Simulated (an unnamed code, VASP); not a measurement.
# SiRu in two plane-wave programs

One calculation is typed for both programs; each brings its own data sets and cutoff. How far apart do they land? The cell comes out of the VASP series on this material, whose earlier steps may have relaxed, scaled or displaced it; both programs get it as it stands.

Program: the unnamed code. Level of theory: plane waves, with VASP 6.6.1 beside it; relaxation of cell and atoms at PBEsol. Results are calculated unless marked as measured.

## 1. The structure

Symmetry: Pm-3m, No. 221, cubic system. Conventional cell: a = 2.910 Å, b = 2.910 Å, c = 2.910 Å, α = 90.00°, β = 90.00°, γ = 90.00°. Nearest to Ru lie 8 Si at 2.52 Å. Nearest to Si lie 8 Ru at 2.52 Å. Farther neighbours are not listed.

Structure file:

```xyz
2
Lattice="2.9103 0.0000 0.0000 0.0000 2.9103 0.0000 0.0000 0.0000 2.9103" Properties=species:S:1:pos:R:3 pbc="T T T"
Ru    0.0000    0.0000    0.0000
Si    1.4552    1.4552    1.4552
```

## 2. VASP: relaxation of cell and atoms, PBEsol

The relaxed volume is the usual yardstick between codes: its relative difference is about their pressure difference at one cell divided by the bulk modulus.

Lines of VASP's logs that name or quote its potential files are left out.

The input, INCAR:

```
SYSTEM = SiRu
PREC = Accurate
ENCUT = 450
EDIFF = 1E-06
NELM = 100
ISMEAR = 0
SIGMA = 0.05
LREAL = .FALSE.
ALGO = Normal
GGA = PS
NBANDS = 15
LASPH = .TRUE.
LORBIT = 11
LWAVE = .FALSE.
LCHARG = .FALSE.
KPAR = 4
IBRION = 2
NSW = 50
ISIF = 3
EDIFFG = -0.006
```

The input, POSCAR:

```
SiRu
1.0
    2.9103264662      0.0000000000      0.0000000000
    0.0000000000      2.9103264662      0.0000000000
    0.0000000000      0.0000000000      2.9103264662
Ru Si
1 1
Direct
    0.0000000000      0.0000000000      0.0000000000
    0.5000000000      0.5000000000      0.5000000000
```

The input, KPOINTS:

```
Automatic mesh
0
Gamma
12 12 12
0 0 0
```

PAW data sets: Ru_pv and Si (PBE family, release 64).

Launch:

```console
> mpirun -np 4 vasp_std
```

Numbers of over 12 decimals in the logs are rounded to 6 here.

The log of the run:

```text
[banner, memory and clock lines left out]
running    4 mpi-ranks, on    1 nodes
 distrk:  each k-point on    1 cores,    4 groups
 distr:  one band on    1 cores,    1 groups

 POSCAR found type information on POSCAR RuSi
 POSCAR found :  2 types and       2 ions
|                                                                             |
|               ----> ADVICE to this user running VASP <----                  |
|                                                                             |
|     You enforced a specific xc type in the INCAR file but a different       |
|     [... a line on the potential file left out ...]
|     I HOPE YOU KNOW WHAT YOU ARE DOING!                                     |
|                                                                             |

 LDA part: xc-table for (Slater+PW92), standard interpolation
 POSCAR, INCAR and KPOINTS ok, starting setup
 FFT: planning ... GRIDC
 FFT: planning ... GRID_SOFT
 FFT: planning ... GRID
 WAVECAR not read
 entering main loop
       N       E                     dE             d eps       ncg     rms          rms(c)
DAV:   1     0.108918530442E+03    0.10892E+03   -0.94391E+03  2544   0.107E+03
DAV:   2    -0.163184347459E+02   -0.12524E+03   -0.12108E+03  2940   0.302E+02
DAV:   3    -0.181529757096E+02   -0.18345E+01   -0.18240E+01  3080   0.381E+01
DAV:   4    -0.181647173156E+02   -0.11742E-01   -0.11739E-01  3029   0.314E+00
DAV:   5    -0.181649748805E+02   -0.25756E-03   -0.25755E-03  3330   0.342E-01    0.182E+01
DAV:   6    -0.174915189336E+02    0.67346E+00   -0.33424E+00  2793   0.201E+01    0.412E+00
DAV:   7    -0.173692387427E+02    0.12228E+00   -0.34999E-01  2702   0.672E+00    0.399E+00
DAV:   8    -0.173446983848E+02    0.24540E-01   -0.53133E-02  2947   0.183E+00    0.347E-01
DAV:   9    -0.173446202226E+02    0.78162E-04   -0.10770E-03  3168   0.215E-01    0.255E-01
DAV:  10    -0.173445882138E+02    0.32009E-04   -0.26268E-04  2877   0.184E-01    0.360E-02
DAV:  11    -0.173445762852E+02    0.11929E-04   -0.28700E-05  3122   0.624E-02    0.129E-02
DAV:  12    -0.173445758571E+02    0.42801E-06   -0.27251E-07  2121   0.497E-03
   1 F= -.17344576E+02 E0= -.17344230E+02  d E =-.173446E+02
 curvature:   0.00 expect dE= 0.000E+00 dE for cont linesearch  0.000E+00
 trial: gam= 0.00000 g(F)=  0.000E+00 g(S)=  0.367E-07 ort = 0.000E+00 (trialstep = 0.100E+01)
 search vector abs. value=  0.368E-07
 reached required accuracy - stopping structural energy minimisation
```

From OUTCAR (step 2):

```text
ion  position               nearest neighbor table
   1  0.000  0.000  0.000-   2 2.52   2 2.52   2 2.52   2 2.52   2 2.52   2 2.52   2 2.52   2 2.52

  LATTYP: Found a simple cubic cell.
 ALAT       =     2.9103264662

 Subroutine GETGRP returns: Found 48 space group operations
 (whereof 48 operations were pure point group operations)

The static configuration has the point symmetry O_h .

 Found     84 irreducible k-points:

   k-points           NKPTS =     84   k-points in BZ     NKDIM =     84   number of bands    NBANDS=     15

   dimension x,y,z NGX =    20 NGY =   20 NGZ =   20
   dimension x,y,z NGXF=    40 NGYF=   40 NGZF=   40

   ENCUT  =  450.0 eV  33.07 Ry    5.75 a.u.   5.03  5.03  5.03*2*pi/ulx,y,z

   NELECT =      18.0000    total number of electrons

 k-points in reciprocal lattice and weights: Automatic mesh
   0.00000000  0.00000000  0.00000000       0.001
   0.08333333  0.00000000  0.00000000       0.003
   0.16666667  0.00000000  0.00000000       0.003
   0.25000000  0.00000000  0.00000000       0.003
   0.33333333  0.00000000  0.00000000       0.003
   0.41666667  0.00000000  0.00000000       0.003
   0.50000000  0.00000000  0.00000000       0.002
   0.08333333  0.08333333  0.00000000       0.007
   0.16666667  0.08333333  0.00000000       0.014
[...]
0.50000000  0.50000000  0.41666667       0.003
   0.50000000  0.50000000  0.50000000       0.001

 average (electrostatic) potential at core
       1 -66.2690       2 -76.4079

 E-fermi :  13.4706

 k-point     1 :       0.0000    0.0000    0.0000
  band No.  band energies     occupation
    ...
      5       8.2296      2.00000
      6       8.2296      2.00000
      7      12.5482      2.00000
      8      12.5482      2.00000
      9      12.5482      2.00000
     10      16.0979      0.00000
     11      16.0979      0.00000
     12      16.0979      0.00000
     13      22.9023      0.00000
     14      22.9023      0.00000
    ...

 k-point     2 :       0.0833    0.0000    0.0000
  band No.  band energies     occupation
    ...
      5       8.2425      2.00000
      6       8.2862      2.00000
      7      12.2588      2.00000
      8      12.2588      2.00000
      9      12.5701      2.00000
     10      15.6122      0.00000
     11      16.4848      0.00000
     12      16.4848      0.00000
     13      22.5555      0.00000
     14      23.2720      0.00000
    ...

 k-point     3 :       0.1667    0.0000    0.0000
  band No.  band energies     occupation
    ...
      5       8.1847      2.00000
      6       8.4466      2.00000
      7      11.6469      2.00000
      8      11.6469      2.00000
      9      12.6307      2.00000
     10      14.6986      0.00000
     11      17.3953      0.00000
     12      17.3953      0.00000
     13      21.6977      0.00000
     14      23.7357      0.00000
    ...

  Total       -0.0007120     -0.0007120     -0.0007120     -0.0000000      0.0000000     -0.0000000
  in kB       -0.0462740     -0.0462740     -0.0462740     -0.0000000      0.0000000     -0.0000000
  external PRESSURE =      -0.0462740 kB  Pullay stress =       0.0000000 kB

  energy-cutoff  :      450.00
  volume of cell :       24.65
      direct lattice vectors                 reciprocal lattice vectors
     2.910326466  0.000000000  0.000000000     0.343604064  0.000000000  0.000000000
     0.000000000  2.910326466  0.000000000     0.000000000  0.343604064  0.000000000
     0.000000000  0.000000000  2.910326466     0.000000000  0.000000000  0.343604064

 POSITION                                       TOTAL-FORCE (eV/Angst)
 -----------------------------------------------------------------------------------
      0.00000      0.00000      0.00000         0.000000      0.000000      0.000000
      1.45516      1.45516      1.45516         0.000000      0.000000      0.000000
 -----------------------------------------------------------------------------------
    total drift:                               -0.000000      0.000000     -0.000000

  FREE ENERGIE OF THE ION-ELECTRON SYSTEM (eV)
  ---------------------------------------------------
  free  energy   TOTEN  =       -17.3445758571 eV

  energy  without entropy=      -17.3438834529  energy(sigma->0) =      -17.34422966

 reached required accuracy - stopping structural energy minimisation

 total charge
# of ion       s       p       d       tot
------------------------------------------
    1        0.336   6.319   6.258  12.913
    2        0.729   0.844   0.000   1.572
--------------------------------------------------
tot          1.065   7.163   6.258  14.485

[... 3 further parts left out ...]
```

CONTCAR:

```
SiRu
   1.00000000000000
     2.9103264661999999    0.0000000000000000    0.0000000000000000
     0.0000000000000000    2.9103264661999999    0.0000000000000000
     0.0000000000000000    0.0000000000000000    2.9103264661999999
  Ru              Si
     1     1
Direct
     0.0000000000000000    0.0000000000000000    0.0000000000000000
     0.5000000000000000    0.5000000000000000    0.5000000000000000
```

## 3. The unnamed code: relaxation of cell and atoms, PBEsol

The unnamed code runs on its default PAW (the set named soft_2) files.

The same cell, functional, mesh and smearing now go to the unnamed code, which takes its cutoff from its data sets.

The input, input.yaml:

```yaml
crystal:
  lattice:
    - [2.9103264662, 0.0, 0.0]
    - [0.0, 2.9103264662, 0.0]
    - [0.0, 0.0, 2.9103264662]
  atoms:
    - { symbol: Ru, position: [0.0, 0.0, 0.0] }
    - { symbol: Si, position: [0.5, 0.5, 0.5] }
hamiltonian:
  xc: pbesol
  pseudopotentials: { kind: paw }
kpoints:
  mp_grid: { grid: [12, 12, 12] }
scf:
  occupations: { method: gaussian, width: 0.05 }
relax:
  f_tol: 0.01
  max_steps: 60
  cell: { stress_tol: 0.05 }
output:
  forces: true
  stress: true
```

Launch:

```console
> dft run input.yaml --threads 4 --pin off --max-ram 9216MiB --backend cpu --events-out ev --progress --plain --runs-dir out
```

The log of the run:

```text
Engine: dft, aarch64-unknown-linux-gnu
Pseudopotentials: kind: paw
Pseudopotential: Ru, paw, valence charge 16, recommended cutoff 420 eV (normal), Ru.paw
Pseudopotential: Si, paw, valence charge 4, recommended cutoff 420 eV (normal), Si.paw
Functional definition: PBEsol
  exchange = pbesol_x
  correlation = pbesol_c
Crystal: 2 atoms, lattice volume = 24.650 Å³
Basis set: ecut = 420 eV, 461 PW (Γ), exchange–correlation on 40×40×40 points (8 copies of the dense FFT grid, shifted against one another)
Bands: 14, of which v1, the nominal top of the filled ones, is band 10 counted from 1 (9 counted from 0)
Symmetry: 48 space group operations
Space group: Pm-3m (ITA 221), of the structure as read, at distance tolerance 2.9e-5 Å
k-points: 84 of 1728
Non-local potential: Ru, projectors of the file, l = 0: 3, l = 1: 2, l = 2: 2, l = 3: 1
Non-local potential: Si, projectors of the file, l = 0: 2, l = 1: 2, l = 2: 2
PAW form: soft (Blöchl's): semilocal exchange-correlation on the pseudo side does not see the compensation charge
PAW frozen core: Ru, regenerated for the run's functional, and the local potential with it (the file was generated under x = pbe(κ = 0.804, μ = 0.219515), c = pbe(β = 0.066725))
PAW frozen core: Si, regenerated for the run's functional, and the local potential with it (the file was generated under x = pbe(κ = 0.804, μ = 0.219515), c = pbe(β = 0.066725))
PAW one-centre angular grid: Ru, 590 points (default); XC on 64 Gauss nodes
PAW one-centre angular grid: Si, 110 points (default); XC on 64 Gauss nodes
Initial density: superposition of atomic densities (neutral atoms: chi_scale 0, normalization atom), corrected by the library's trained network
Initial wavefunctions: pseudopotential atomic-orbital guess
Functional: x = pbesol(κ = 0.804, μ = 0.123457), c = pbesol(β = 0.046)
SCF iter   1: F=—  HF=-6439.431731 eV  |F-HF|=—  |Δ(HF+E_count)|=         —  Δρ=1.01e-2  dr2=2.84e-2  ethr=1.77e-3  ⟨swp⟩=5.2  Hψ=6550  notcnv=0
preconditioner: auto → none  [metal: Δε(μ)=0.006 eV  Ē_g=9.074 eV  σ=0.050 eV  W_gap=0.07  n_scr=6 (ndim 8)  ℏωp=25.9 eV  f_vac=0.000  D(μ)=0.49/eV (n_scr^D=0)  sad-step TF]
SCF iter   2: F=—  HF=-6439.426982 eV  |F-HF|=—  |Δ(HF+E_count)|=   4.75e-3  Δρ=5.87e-3  dr2=1.05e-2  ethr=1.42e-4  ⟨swp⟩=1.5  Hψ=1902  notcnv=0
SCF iter   3: F=—  HF=-6439.424661 eV  |F-HF|=—  |Δ(HF+E_count)|=   2.32e-3  Δρ=5.40e-4  dr2=4.68e-5  ethr=5.27e-5  ⟨swp⟩=2.2  Hψ=1767  notcnv=0
SCF iter   4: F=—  HF=-6439.424691 eV  |F-HF|=—  |Δ(HF+E_count)|=   2.97e-5  Δρ=1.30e-4  dr2=3.51e-6  ethr=2.34e-7  ⟨swp⟩=2.0  Hψ=1919  notcnv=0
iter 5 did not close the SCF: its close was put off for the readings that it lacked (scf_convergence_deferred on its scf_iter line)
SCF iter   5: F=-6439.424690 eV  HF=-6439.424690 eV  |F-HF|=2.28e-8  |Δ(HF+E_count)|=   5.25e-7  Δρ=1.49e-5  dr2=3.86e-8  ethr=1.76e-8  ⟨swp⟩=2.7  Hψ=1866  notcnv=0
SCF iter   6: F=-6439.424690 eV  HF=-6439.424690 eV  |F-HF|=1.98e-10  |Δ(HF+E_count)|=   5.65e-9  Δρ=1.75e-6  dr2=2.93e-10  ethr=1.93e-10  ⟨swp⟩=2.0  Hψ=3970  notcnv=0
SCF 1 converged in 6 iterations: F = -6439.424690 eV  dr2 = 2.93e-10
  greatest PAW one-centre occupation: 0.999 electrons in one spin orbital (limit 2), on the Ru atom at site 0 (counted from 0), in its partial waves of l = 0
relax step   1: F+E_penalty+E_count = -6439.42469048 eV  Δ(F+E_penalty+E_count) = +0.000e0 eV  max|allowed force component| = 3.040e-31 eV/Å  Δτ_max = 0.0000 Å  P = -0.172 GPa  Ω = 24.650 Å³  (6 SCF iters, dr2 threshold 1.00e-7 eV, accepted)
[...]
relax step   2: F+E_penalty+E_count = -6439.42470374 eV  Δ(F+E_penalty+E_count) = -1.326e-5 eV  max|allowed force component| = 6.574e-32 eV/Å  Δτ_max = 0.0000 Å  P = +0.023 GPa  Ω = 24.633 Å³  energy of the carried Pulay correction = +5.018e-6 eV  (6 SCF iters, dr2 threshold 7.42e-8 eV, accepted)
[...]
relax step   3: F+E_penalty+E_count = -6439.42469887 eV  Δ(F+E_penalty+E_count) = +4.873e-6 eV  max|allowed force component| = 3.657e-31 eV/Å  Δτ_max = 0.0000 Å  P = +0.023 GPa  Ω = 24.633 Å³  stress off target by 2.30e-2 GPa  SCF on the basis re-selected at this cell (its energy is not comparable with the rows above)  (8 SCF iters)
basis re-selected at this cell: Δ(F+E_penalty+E_count) = +4.873e-6 eV, ΔP = +0.000 GPa vs the last step (what re-selecting the basis moved, of the pressure what is left beyond the Pulay correction that the steps carried, after the strain that the cell walked since its last selection, with what the two solves' SCF thresholds leave and, on support functions, any second-order correction that the steps lacked; it is no m [...]
SCF converged after 8 iterations
Free energy (F): -6439.424699 eV
Harris-Foulkes:  -6439.424699 eV  (|F-HF|=1.82e-12)
Internal energy: -6439.424012 eV  (E = F + TS)
E sigma→0 (E₀):  -6439.424355 eV
Entropy (-TS):   -0.000687 eV (-0.344 meV/atom)
Fermi energy:    19.704057 eV
--- Per-component energies (eV) ---
  E_band       = -65.454943
  E_kinetic    = 563.670270
  E_local      = -1643.110122  (includes V_loc(G=0)·N_el)
  E_nonlocal   = 370.247908
  E_hartree    = 579.997994
  E_xc         = -247.849189
  E_vxc        = -290.435144  (∫ρ·V_xc dr)
  E_paw        = -3898.997723  (= ΣΔE_a)
  E_vpaw       = -225.823614  (= ΣTr[D̂ρ^β])
  E_aug_tail   = -0.000225  (compensation charges beyond the density's cutoff)
  E_ewald      = -2163.667782
  E_core_change = 0.284857  (= ΣΔE_core)
  E_smearing   = -0.000687  (= −TS)
  E_closure    = 0.000000  (closes the sum)
  Σ components = -6439.424699   (vs F -6439.424699, Δ=0.00e0)
--- Forces (eV/Å), atoms counted from 1 ---
  atom   1  Ru    -0.00000000    -0.00000000    -0.00000000
  atom   2  Si     0.00000000    -0.00000000    -0.00000000
  max |Σ_I F_I| component: 7.15e-31 eV/Å
--- Stress (GPa, compression-positive) ---
        0.022979       0.000000      -0.000000
        0.000000       0.022979      -0.000000
       -0.000000      -0.000000       0.022979
  P = ⅓ Tr σ = 0.0230 GPa (0.230 kbar)
--- Relaxed structure (2 steps of the walk, 2 accepted, 1 SCFs on fresh bases) ---
  F+E_penalty+E_count = -6439.42469887 eV   max|allowed force component| = 3.657e-31 eV/Å   (the final SCF, on the basis selected at the relaxed cell)
  cell:  # Å, volume = 24.6328 Å³
    - [2.909630, 0.0, 0]
    - [0.0, 2.909630, 0]
    - [0, 0, 2.909630]
  atoms:
    - { symbol: Ru, position: [0, 0, 0] }
    - { symbol: Si, position: [0.5, 0.5, 0.5] }
```

It took 1.4 s on 4 threads of Arm Neoverse V2, shared host; peak memory 0.31 GiB; 4.5 s of CPU time.

## 4. Side by side

Known differences besides the PAW data sets themselves: both relaxations stop at a tolerance, which leaves soft axes loose, and VASP keeps its plane-wave basis; the data sets hold 20 valence electrons in the unnamed code (default PAW (the set named soft_2) files) and 18 in VASP; the cutoff is 420 eV in the unnamed code and 450 eV in VASP; the unnamed code makes its cores anew for this functional, VASP keeps those of its PBE data sets; the unnamed code adds a Pulay correction to the stress that steers its cell, VASP none. Total energies have different zeros and are not compared.

Compared:

| quantity | unnamed code | VASP | difference |
| --- | --- | --- | --- |
| volume (Å³) | 24.63 | 24.65 | -0.07 % |
| edge a after relaxation, in the typed setting (Å) | 2.910 | 2.910 | -0.02 % |

The walks stopped with 0.02 GPa left in the unnamed code and 0.00 GPa in VASP; each walk ends within a tolerance, so the volume difference is uncertain by about these residues over the bulk modulus, most in soft cells.

## 5. Outcome

- difference in volume (relaxation of cell and atoms, PBEsol): -0.072 %

The difference in volume is -0.072 % (relaxation of cell and atoms, PBEsol), within the 1.2 % picked in this series as the mark of a large difference, as far as the stopping tolerances let one tell. How closely two codes agree says nothing of how well the functional describes the real material.

[Lines on the potential files, build, host, timing and source positions are cut from VASP's logs without a mark.]

[Logs are printed without paths, hosts, clocks, repeated set-up lines and the standing remarks that a program may print on its own settings, such as how far it seeks lower states.]

[Hosts, paths, dates, database ids (printed as entryN), source tags and the programs' standing remarks are cut or masked in the printed files.]
